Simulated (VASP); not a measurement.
# Nb3Cl8: structure and properties in VASP, part 4 of 7

Aim: relax Nb3Cl8, then compute properties on the relaxed cell. The start is a computed cell from the Materials Project.

VASP 6.6.1, plane waves and PAW; the level of theory is named at each step.

Still holding for the runs below: The k-mesh is coarse for a metal.

So far. Step 2 (Relaxing cell and atoms (PBEsol)): It ends with a largest force of 0.004 eV/Å and a pressure of 0.00 GPa. Step 3 (Second relaxation): It ends with a largest force of 0.007 eV/Å and a pressure of 0.00 GPa. The volume moved by under 0.01 %: the run met its threshold at the first step. The relaxed cell has a = 6.686, c = 12.642 Å (conventional setting).

## Step 4: Single point with fields (PBEsol)

Level of this step: PBEsol; plane waves and PAW (Nb_sv, Cl) (VASP).

A single point on the relaxed cell gives a clean self-consistent state, with density, ELF and potential written out.

INCAR reads:

```
SYSTEM = Nb3Cl8
PREC = Accurate
ENCUT = 400
EDIFF = 1E-06
NELM = 100
ISMEAR = 0
SIGMA = 0.05
LREAL = Auto
ALGO = Fast
GGA = PS
NBANDS = 117
LASPH = .TRUE.
LORBIT = 11
LWAVE = .FALSE.
LCHARG = .TRUE.
NCORE = 2
ISIF = 2
LELF = .TRUE.
LVHAR = .TRUE.
```

POSCAR reads:

```
Nb3Cl8
1.0
    6.6855650458      0.0000000000      0.0000000000
   -3.3427825229      5.7898691683      0.0000000000
    0.0000000000      0.0000000000     12.6420887623
Nb Cl
6 16
Direct
    0.5273686815      0.0547373630      0.2454809153
    0.9452626370      0.4726313185      0.2454809153
    0.5273686815      0.4726313185      0.2454809153
    0.4726313185      0.9452626370      0.7545190847
    0.4726313185      0.5273686815      0.7545190847
    0.0547373630      0.5273686815      0.7545190847
    0.6666666700      0.3333333300      0.1029398267
    0.3333333300      0.6666666700      0.8970601733
    0.3333333300      0.6666666700      0.3508361438
    0.6666666700      0.3333333300      0.6491638562
    0.6707891619      0.8353945860      0.1399348958
    0.1646054140      0.8353945860      0.1399348958
    0.1646054140      0.3292108381      0.1399348958
    0.8353945860      0.1646054140      0.8600651042
    0.3292108381      0.1646054140      0.8600651042
    0.8353945860      0.6707891619      0.8600651042
    0.3381653616      0.1690826808      0.3747884694
    0.8309173192      0.1690826808      0.3747884694
    0.8309173192      0.6618346384      0.3747884694
    0.1690826808      0.8309173192      0.6252115306
    0.6618346384      0.8309173192      0.6252115306
    0.1690826808      0.3381653616      0.6252115306
```

KPOINTS reads:

```
Automatic mesh
0
Gamma
5 5 2
0 0 0
```

PAW data sets: Nb_sv and Cl (PBE family, release 64).

Command:

```bash
mpirun -np 8 vasp_std
```

The program printed:

```text
[banner, memory and clock lines left out]
running    8 mpi-ranks, on    1 nodes
 distrk:  each k-point on    8 cores,    1 groups
 distr:  one band on    2 cores,    4 groups

 POSCAR found type information on POSCAR NbCl
 POSCAR found :  2 types and      22 ions
 [... a notice as in an earlier step ...]

 LDA part: xc-table for (Slater+PW92), standard interpolation
|                                                                             |
|           W    W    AA    RRRRR   N    N  II  N    N   GGGG   !!!           |
|           W    W   A  A   R    R  NN   N  II  NN   N  G    G  !!!           |
|           W    W  A    A  R    R  N N  N  II  N N  N  G       !!!           |
|           W WW W  AAAAAA  RRRRR   N  N N  II  N  N N  G  GGG   !            |
|           WW  WW  A    A  R   R   N   NN  II  N   NN  G    G                |
|           W    W  A    A  R    R  N    N  II  N    N   GGGG   !!!           |
|                                                                             |
|     The number of bands has been changed from the values supplied in        |
|     The orbitals not found in the WAVECAR file will be initialized with     |
|     random numbers, which is usually adequate. For correlated               |
|     calculations, however, you should redo the groundstate calculation.     |
|     I found NBANDS = 117. Now, NBANDS = 120.                                |
|                                                                             |

 POSCAR, INCAR and KPOINTS ok, starting setup
 FFT: planning ... GRIDC
 FFT: planning ... GRID_SOFT
 FFT: planning ... GRID
 WAVECAR not read
 entering main loop
       N       E                     dE             d eps       ncg     rms          rms(c)
DAV:   1     0.165572083656E+04    0.16557E+04   -0.84235E+04  2584   0.122E+03
DAV:   2     0.330898714098E+02   -0.16226E+04   -0.15696E+04  3312   0.409E+02
DAV:   3    -0.120229200581E+03   -0.15332E+03   -0.15106E+03  3160   0.114E+02
DAV:   4    -0.132304035480E+03   -0.12075E+02   -0.12018E+02  4208   0.342E+01
DAV:   5    -0.132963795684E+03   -0.65976E+00   -0.65889E+00  3776   0.556E+00    0.252E+01
RMM:   6    -0.127477591069E+03    0.54862E+01   -0.12480E+01  3235   0.949E+00    0.126E+01
RMM:   7    -0.127189153779E+03    0.28844E+00   -0.64019E+00  3855   0.544E+00    0.490E+00
RMM:   8    -0.127213237380E+03   -0.24084E-01   -0.91902E-01  4354   0.276E+00    0.105E+00
RMM:   9    -0.127228864312E+03   -0.15627E-01   -0.28735E-01  4531   0.122E+00    0.629E-01
RMM:  10    -0.127233564899E+03   -0.47006E-02   -0.10845E-01  4463   0.876E-01    0.328E-01
RMM:  11    -0.127240216342E+03   -0.66514E-02   -0.70387E-02  4692   0.576E-01    0.158E-01
RMM:  12    -0.127243564328E+03   -0.33480E-02   -0.33901E-02  4735   0.402E-01    0.113E-01
RMM:  13    -0.127245577138E+03   -0.20128E-02   -0.20553E-02  4704   0.301E-01    0.397E-02
RMM:  14    -0.127246617155E+03   -0.10400E-02   -0.10453E-02  4695   0.231E-01    0.213E-02
RMM:  15    -0.127247330962E+03   -0.71381E-03   -0.71872E-03  4687   0.177E-01    0.239E-02
RMM:  16    -0.127247714223E+03   -0.38326E-03   -0.39203E-03  4731   0.143E-01    0.114E-02
RMM:  17    -0.127248002606E+03   -0.28838E-03   -0.29047E-03  4657   0.112E-01    0.193E-02
RMM:  18    -0.127248150539E+03   -0.14793E-03   -0.15046E-03  4705   0.925E-02    0.119E-02
RMM:  19    -0.127248269463E+03   -0.11892E-03   -0.12491E-03  4656   0.770E-02    0.316E-02
RMM:  20    -0.127248349045E+03   -0.79582E-04   -0.81346E-04  4616   0.621E-02    0.424E-02
RMM:  21    -0.127248402441E+03   -0.53396E-04   -0.54196E-04  4528   0.501E-02    0.513E-02
RMM:  22    -0.127248437760E+03   -0.35318E-04   -0.37141E-04  4495   0.406E-02    0.506E-02
RMM:  23    -0.127248462943E+03   -0.25183E-04   -0.26152E-04  4418   0.333E-02    0.549E-02
RMM:  24    -0.127248477458E+03   -0.14515E-04   -0.17188E-04  4231   0.277E-02    0.491E-02
WARNING in EDDRMM: call to ZHEGV failed, returncode =   6  3     15
RMM:  25    -0.127248489348E+03   -0.11890E-04   -0.14381E-04  4229   0.239E-02    0.404E-02
RMM:  26    -0.127248497941E+03   -0.85936E-05   -0.89747E-05  3915   0.193E-02    0.362E-02
WARNING in EDDRMM: call to ZHEGV failed, returncode =   6  3     14
WARNING in EDDRMM: call to ZHEGV failed, returncode =   6  3     14
RMM:  27    -0.127248504230E+03   -0.62885E-05   -0.66140E-05  3568   0.159E-02    0.345E-02
RMM:  28    -0.127248509187E+03   -0.49573E-05   -0.51053E-05  3411   0.136E-02    0.349E-02
RMM:  29    -0.127248512401E+03   -0.32140E-05   -0.34236E-05  2973   0.117E-02    0.349E-02
RMM:  30    -0.127248514897E+03   -0.24955E-05   -0.27623E-05  2953   0.105E-02    0.335E-02
RMM:  31    -0.127248516729E+03   -0.18327E-05   -0.20198E-05  2801   0.934E-03    0.332E-02
RMM:  32    -0.127248518208E+03   -0.14784E-05   -0.16203E-05  2769   0.863E-03    0.319E-02
RMM:  33    -0.127248519383E+03   -0.11747E-05   -0.12584E-05  2581   0.752E-03    0.321E-02
RMM:  34    -0.127248520348E+03   -0.96570E-06   -0.10490E-05  2558   0.672E-03    0.322E-02
RMM:  35    -0.127248521005E+03   -0.65650E-06   -0.72161E-06  2372   0.585E-03
   1 F= -.12724852E+03 E0= -.12723455E+03  d E =-.279324E-01
```

Wall time 6.3 min (8 MPI ranks of Intel Xeon Platinum 8488C (Sapphire Rapids), shared host); peak memory 1.8 GiB.

Parts of OUTCAR (step 4):

```text
The static configuration has the point symmetry D_3d.

 Found     10 irreducible k-points:

   k-points           NKPTS =     10   k-points in BZ     NKDIM =     10   number of bands    NBANDS=    120

   NELECT =     190.0000    total number of electrons

 E-fermi :   5.3447

 k-point     1 :       0.0000    0.0000    0.0000
  band No.  band energies     occupation
    ...
     90       3.5863      2.00000
     91       4.0647      2.00000
     92       4.0647      2.00000
     93       4.1481      2.00000
     94       4.1481      2.00000
     95       5.4001      0.11724
     96       5.6227      0.00000
     97       6.2494      0.00000
     98       6.2494      0.00000
     99       6.2569      0.00000
    ...

 k-point     2 :       0.2000    0.0000    0.0000
  band No.  band energies     occupation
    ...
     91       4.0905      2.00000
     92       4.1200      2.00000
     93       4.1599      2.00000
     94       4.1982      2.00000
     95       5.3595      0.67661
     96       5.5315      0.00000
     97       6.2785      0.00000
     98       6.2835      0.00000
     99       6.2921      0.00000
    100       6.3339      0.00000
    ...

  Total       -0.0750952     -0.0750952     -0.0713765      0.0000000      0.0000000      0.0000000
  in kB       -0.2458653     -0.2458653     -0.2336900      0.0000000      0.0000000      0.0000000
  external PRESSURE =      -0.2418068 kB  Pullay stress =       0.0000000 kB

 POSITION                                       TOTAL-FORCE (eV/Angst)
 -----------------------------------------------------------------------------------
      3.34278      0.31692      3.10339        -0.000000      0.004759      0.002695
      4.73971      2.73647      3.10339        -0.004121     -0.002379      0.002695
      1.94585      2.73647      3.10339         0.004121     -0.002379      0.002695
      0.00000      5.47295      9.53870        -0.000000     -0.004759     -0.002695
      1.39693      3.05340      9.53870        -0.004121      0.002379     -0.002695
     -1.39693      3.05340      9.53870         0.004121      0.002379     -0.002695
      3.34278      1.92996      1.30137        -0.000000      0.000000     -0.002056
     -0.00000      3.85991     11.34071        -0.000000      0.000000      0.002056
     -0.00000      3.85991      4.43530        -0.000000      0.000000      0.000580
      3.34278      1.92996      8.20679        -0.000000      0.000000     -0.000580
      1.69206      4.83683      1.76907         0.003456      0.001996     -0.000325
     -1.69206      4.83683      1.76907        -0.003456      0.001996     -0.000325
     -0.00000      1.90609      1.76907         0.000000     -0.003991     -0.000325
      5.03484      0.95304     10.87302         0.003456     -0.001996      0.000325
      1.65072      0.95304     10.87302        -0.003456     -0.001996      0.000325
      3.34278      3.88378     10.87302        -0.000000      0.003991      0.000325
      1.69562      0.97897      4.73811        -0.002493     -0.001439     -0.002382
      4.98995      0.97897      4.73811         0.002493     -0.001439     -0.002382
      3.34278      3.83194      4.73811        -0.000000      0.002879     -0.002382
     -1.64716      4.81090      7.90398        -0.002493      0.001439      0.002382
      1.64716      4.81090      7.90398         0.002493      0.001439      0.002382
      0.00000      1.95793      7.90398        -0.000000     -0.002879      0.002382
 -----------------------------------------------------------------------------------
    total drift:                                0.000000      0.000000      0.000000

  FREE ENERGIE OF THE ION-ELECTRON SYSTEM (eV)
  ---------------------------------------------------
  free  energy   TOTEN  =      -127.2485210047 eV

  energy  without entropy=     -127.2205885907  energy(sigma->0) =     -127.23455480

 total charge
# of ion       s       p       d       tot
------------------------------------------
    1        2.144   6.019   2.470  10.632
    2        2.144   6.019   2.470  10.632
    3        2.144   6.019   2.470  10.632
    4        2.144   6.019   2.470  10.632
    5        2.144   6.019   2.470  10.632
    6        2.144   6.019   2.470  10.632
    7        1.597   3.472   0.000   5.070
    8        1.597   3.472   0.000   5.070
    9        1.589   3.503   0.000   5.092
   10        1.589   3.503   0.000   5.092
   11        1.590   3.508   0.000   5.098
   12        1.590   3.508   0.000   5.098
   13        1.590   3.508   0.000   5.098
   14        1.590   3.508   0.000   5.098
   15        1.590   3.508   0.000   5.098
   16        1.590   3.508   0.000   5.098
   17        1.596   3.496   0.000   5.093
   18        1.596   3.496   0.000   5.093
   19        1.596   3.496   0.000   5.093
   20        1.596   3.496   0.000   5.093
   21        1.596   3.496   0.000   5.093
   22        1.596   3.496   0.000   5.093
--------------------------------------------------
tot         38.354  92.091  14.818 145.264

[... 7 parts as in an earlier step ...]

[... 5 further parts left out ...]
```

Numbers from this step:

- SCF cycles: 35
- bands: 120
- Fermi energy: 5.345 eV
- pressure: -0.02418 GPa

Valence electrons inside each PAW sphere by angular momentum. Sphere charges, by row:

| atom | s (e) | p (e) | d (e) | tot (e) |
| --- | --- | --- | --- | --- |
| Nb1 | 2.144 | 6.019 | 2.47 | 10.63 |
| Nb2 | 2.144 | 6.019 | 2.47 | 10.63 |
| Nb3 | 2.144 | 6.019 | 2.47 | 10.63 |
| Nb4 | 2.144 | 6.019 | 2.47 | 10.63 |
| Nb5 | 2.144 | 6.019 | 2.47 | 10.63 |
| Nb6 | 2.144 | 6.019 | 2.47 | 10.63 |
| Cl7 | 1.597 | 3.472 | 0 | 5.07 |
| Cl8 | 1.597 | 3.472 | 0 | 5.07 |
| Cl9 | 1.589 | 3.503 | 0 | 5.092 |
| Cl10 | 1.589 | 3.503 | 0 | 5.092 |
| Cl11 | 1.59 | 3.508 | 0 | 5.098 |
| Cl12 | 1.59 | 3.508 | 0 | 5.098 |
| Cl13 | 1.59 | 3.508 | 0 | 5.098 |
| Cl14 | 1.59 | 3.508 | 0 | 5.098 |
| Cl15 | 1.59 | 3.508 | 0 | 5.098 |
| Cl16 | 1.59 | 3.508 | 0 | 5.098 |
| Cl17 | 1.596 | 3.496 | 0 | 5.093 |
| Cl18 | 1.596 | 3.496 | 0 | 5.093 |
| Cl19 | 1.596 | 3.496 | 0 | 5.093 |
| Cl20 | 1.596 | 3.496 | 0 | 5.093 |
| Cl21 | 1.596 | 3.496 | 0 | 5.093 |
| Cl22 | 1.596 | 3.496 | 0 | 5.093 |

Valence density in the ac plane at fractional y = 0.165, with atoms of Cl within 0.2 Å of it. It is the smooth field of the valence electrons, not physical close to the nuclei.

Values in e/Å³, 13 rows by 16 columns, each cell a mean:
```
0.0 0.0 0.0 0.1 0.3 0.4 0.3 0.1 0.0 0.0 0.0 0.1 0.3 0.4 0.3 0.1
0.2 0.1 0.2 0.8 1.5 1.2 1.5 0.8 0.2 0.1 0.2 0.7 1.4 1.2 1.5 0.9
0.1 0.1 0.1 0.4 0.9 1.0 0.9 0.5 0.2 0.2 0.2 0.4 0.9 1.0 0.9 0.4
0.1 0.1 0.1 0.1 0.1 0.1 0.1 0.2 0.3 0.3 0.3 0.2 0.1 0.1 0.1 0.1
0.3 0.4 0.3 0.2 0.1 0.0 0.1 0.2 0.4 0.6 0.4 0.2 0.1 0.0 0.1 0.1
0.2 0.2 0.2 0.1 0.0 0.0 0.0 0.0 0.1 0.1 0.1 0.1 0.0 0.0 0.0 0.1
0.0 0.0 0.0 0.0 0.1 0.1 0.1 0.1 0.0 0.0 0.0 0.1 0.1 0.1 0.1 0.1
0.1 0.0 0.1 0.5 1.1 1.2 1.2 0.7 0.2 0.1 0.2 0.6 1.2 1.2 1.2 0.6
0.1 0.1 0.1 0.6 1.2 1.2 1.3 0.9 0.4 0.3 0.3 0.8 1.3 1.2 1.3 0.6
0.1 0.0 0.1 0.1 0.2 0.3 0.3 0.5 1.4 2.1 1.4 0.6 0.3 0.3 0.2 0.1
0.3 0.4 0.3 0.1 0.1 0.1 0.1 0.3 0.7 0.9 0.7 0.3 0.2 0.1 0.1 0.1
0.3 0.4 0.3 0.2 0.1 0.0 0.1 0.2 0.4 0.6 0.4 0.2 0.1 0.0 0.1 0.1
0.0 0.0 0.0 0.0 0.0 0.0 0.0 0.1 0.1 0.2 0.1 0.1 0.0 0.0 0.0 0.0
```
Columns run along a (6.7 Å), rows up along c (12.6 Å). Atoms in or near the plane, at fractional coordinates: Cl at (0.84, 0.86), Cl at (0.33, 0.86), Cl at (0.34, 0.37), Cl at (0.83, 0.37).

Electrostatic potential energy in the ac plane at fractional y = 0.165, with atoms of Cl within 0.2 Å of it. With pseudopotentials it is smooth inside the atoms' cores, unlike the true potential.

Ten even steps from '0' (-79 eV) to '9' (4 eV), each cell a mean:
```
9999999999999999999
9999987899999998789
9999720269999951038
9999600059999830027
9999865689999985579
9999999999999999999
9999999999999999999
9999999999989999999
9999999999989999999
9999999999999999999
9999999999999999999
9999999999999999999
9999999999999999999
9999965689999975579
9999610049999820028
9999720158999840148
9999987788777887789
9999999986434799999
9999999987445799999
9999999998778999999
9999999999989999999
9999999999989999999
9999999999999999999
9999999999999999999
```
Columns run along a (6.7 Å; values clipped at the 3rd and 97th percentile), rows up along c (12.6 Å). Atoms in or near the plane, at fractional coordinates: Cl at (0.84, 0.86), Cl at (0.33, 0.86), Cl at (0.34, 0.37), Cl at (0.83, 0.37).

ELF in the ac plane at fractional y = 0.165, with atoms of Cl within 0.2 Å of it. It is the smooth field of the valence electrons, not physical close to the nuclei.

Values, 13 rows by 16 columns, each cell a mean:
```
0.16 0.02 0.14 0.45 0.66 0.71 0.63 0.41 0.12 0.02 0.11 0.38 0.61 0.71 0.67 0.49
0.52 0.07 0.45 0.85 0.81 0.62 0.78 0.84 0.49 0.10 0.42 0.82 0.80 0.62 0.79 0.87
0.31 0.05 0.26 0.66 0.78 0.75 0.72 0.57 0.24 0.10 0.22 0.53 0.71 0.74 0.78 0.69
0.17 0.23 0.18 0.11 0.12 0.14 0.12 0.16 0.27 0.33 0.29 0.18 0.12 0.14 0.12 0.10
0.74 0.82 0.74 0.43 0.10 0.02 0.07 0.36 0.71 0.81 0.72 0.41 0.10 0.02 0.06 0.37
0.55 0.66 0.56 0.28 0.06 0.01 0.02 0.11 0.34 0.45 0.36 0.15 0.03 0.01 0.03 0.23
0.05 0.05 0.06 0.15 0.32 0.41 0.40 0.26 0.07 0.02 0.06 0.23 0.38 0.42 0.33 0.17
0.41 0.05 0.35 0.79 0.85 0.77 0.83 0.83 0.45 0.08 0.38 0.80 0.84 0.77 0.85 0.82
0.42 0.05 0.36 0.78 0.82 0.66 0.73 0.69 0.33 0.14 0.29 0.66 0.74 0.65 0.81 0.81
0.09 0.10 0.09 0.16 0.29 0.39 0.37 0.32 0.49 0.57 0.50 0.32 0.36 0.40 0.31 0.18
0.64 0.74 0.64 0.34 0.11 0.13 0.24 0.27 0.32 0.33 0.32 0.27 0.24 0.14 0.09 0.29
0.74 0.83 0.74 0.42 0.09 0.03 0.08 0.36 0.70 0.79 0.71 0.42 0.11 0.03 0.05 0.36
0.18 0.27 0.20 0.07 0.02 0.02 0.03 0.15 0.39 0.50 0.41 0.19 0.04 0.02 0.02 0.05
```
Columns run along a (6.7 Å), rows up along c (12.6 Å). Atoms in or near the plane, at fractional coordinates: Cl at (0.84, 0.86), Cl at (0.33, 0.86), Cl at (0.34, 0.37), Cl at (0.83, 0.37).

In this run the pressure is -0.02 GPa, small enough to go on.

(Part 4 of 7 ends here.)

[Lines on the potential files, build, host, timing and source positions are cut from VASP's logs without a mark.]

[Logs are printed without paths, hosts, clocks, repeated set-up lines and the standing remarks that a program may print on its own settings, such as how far it seeks lower states.]

[Hosts, paths, dates, database ids (printed as entryN), source tags and the programs' standing remarks are cut or masked in the printed files.]

[A measured line is paired with the nearest computed mode of its activity, which favours agreement.]

[In band tables of VASP the shares of atoms and orbitals are scaled to a sum of 1 inside the atoms' spheres.]
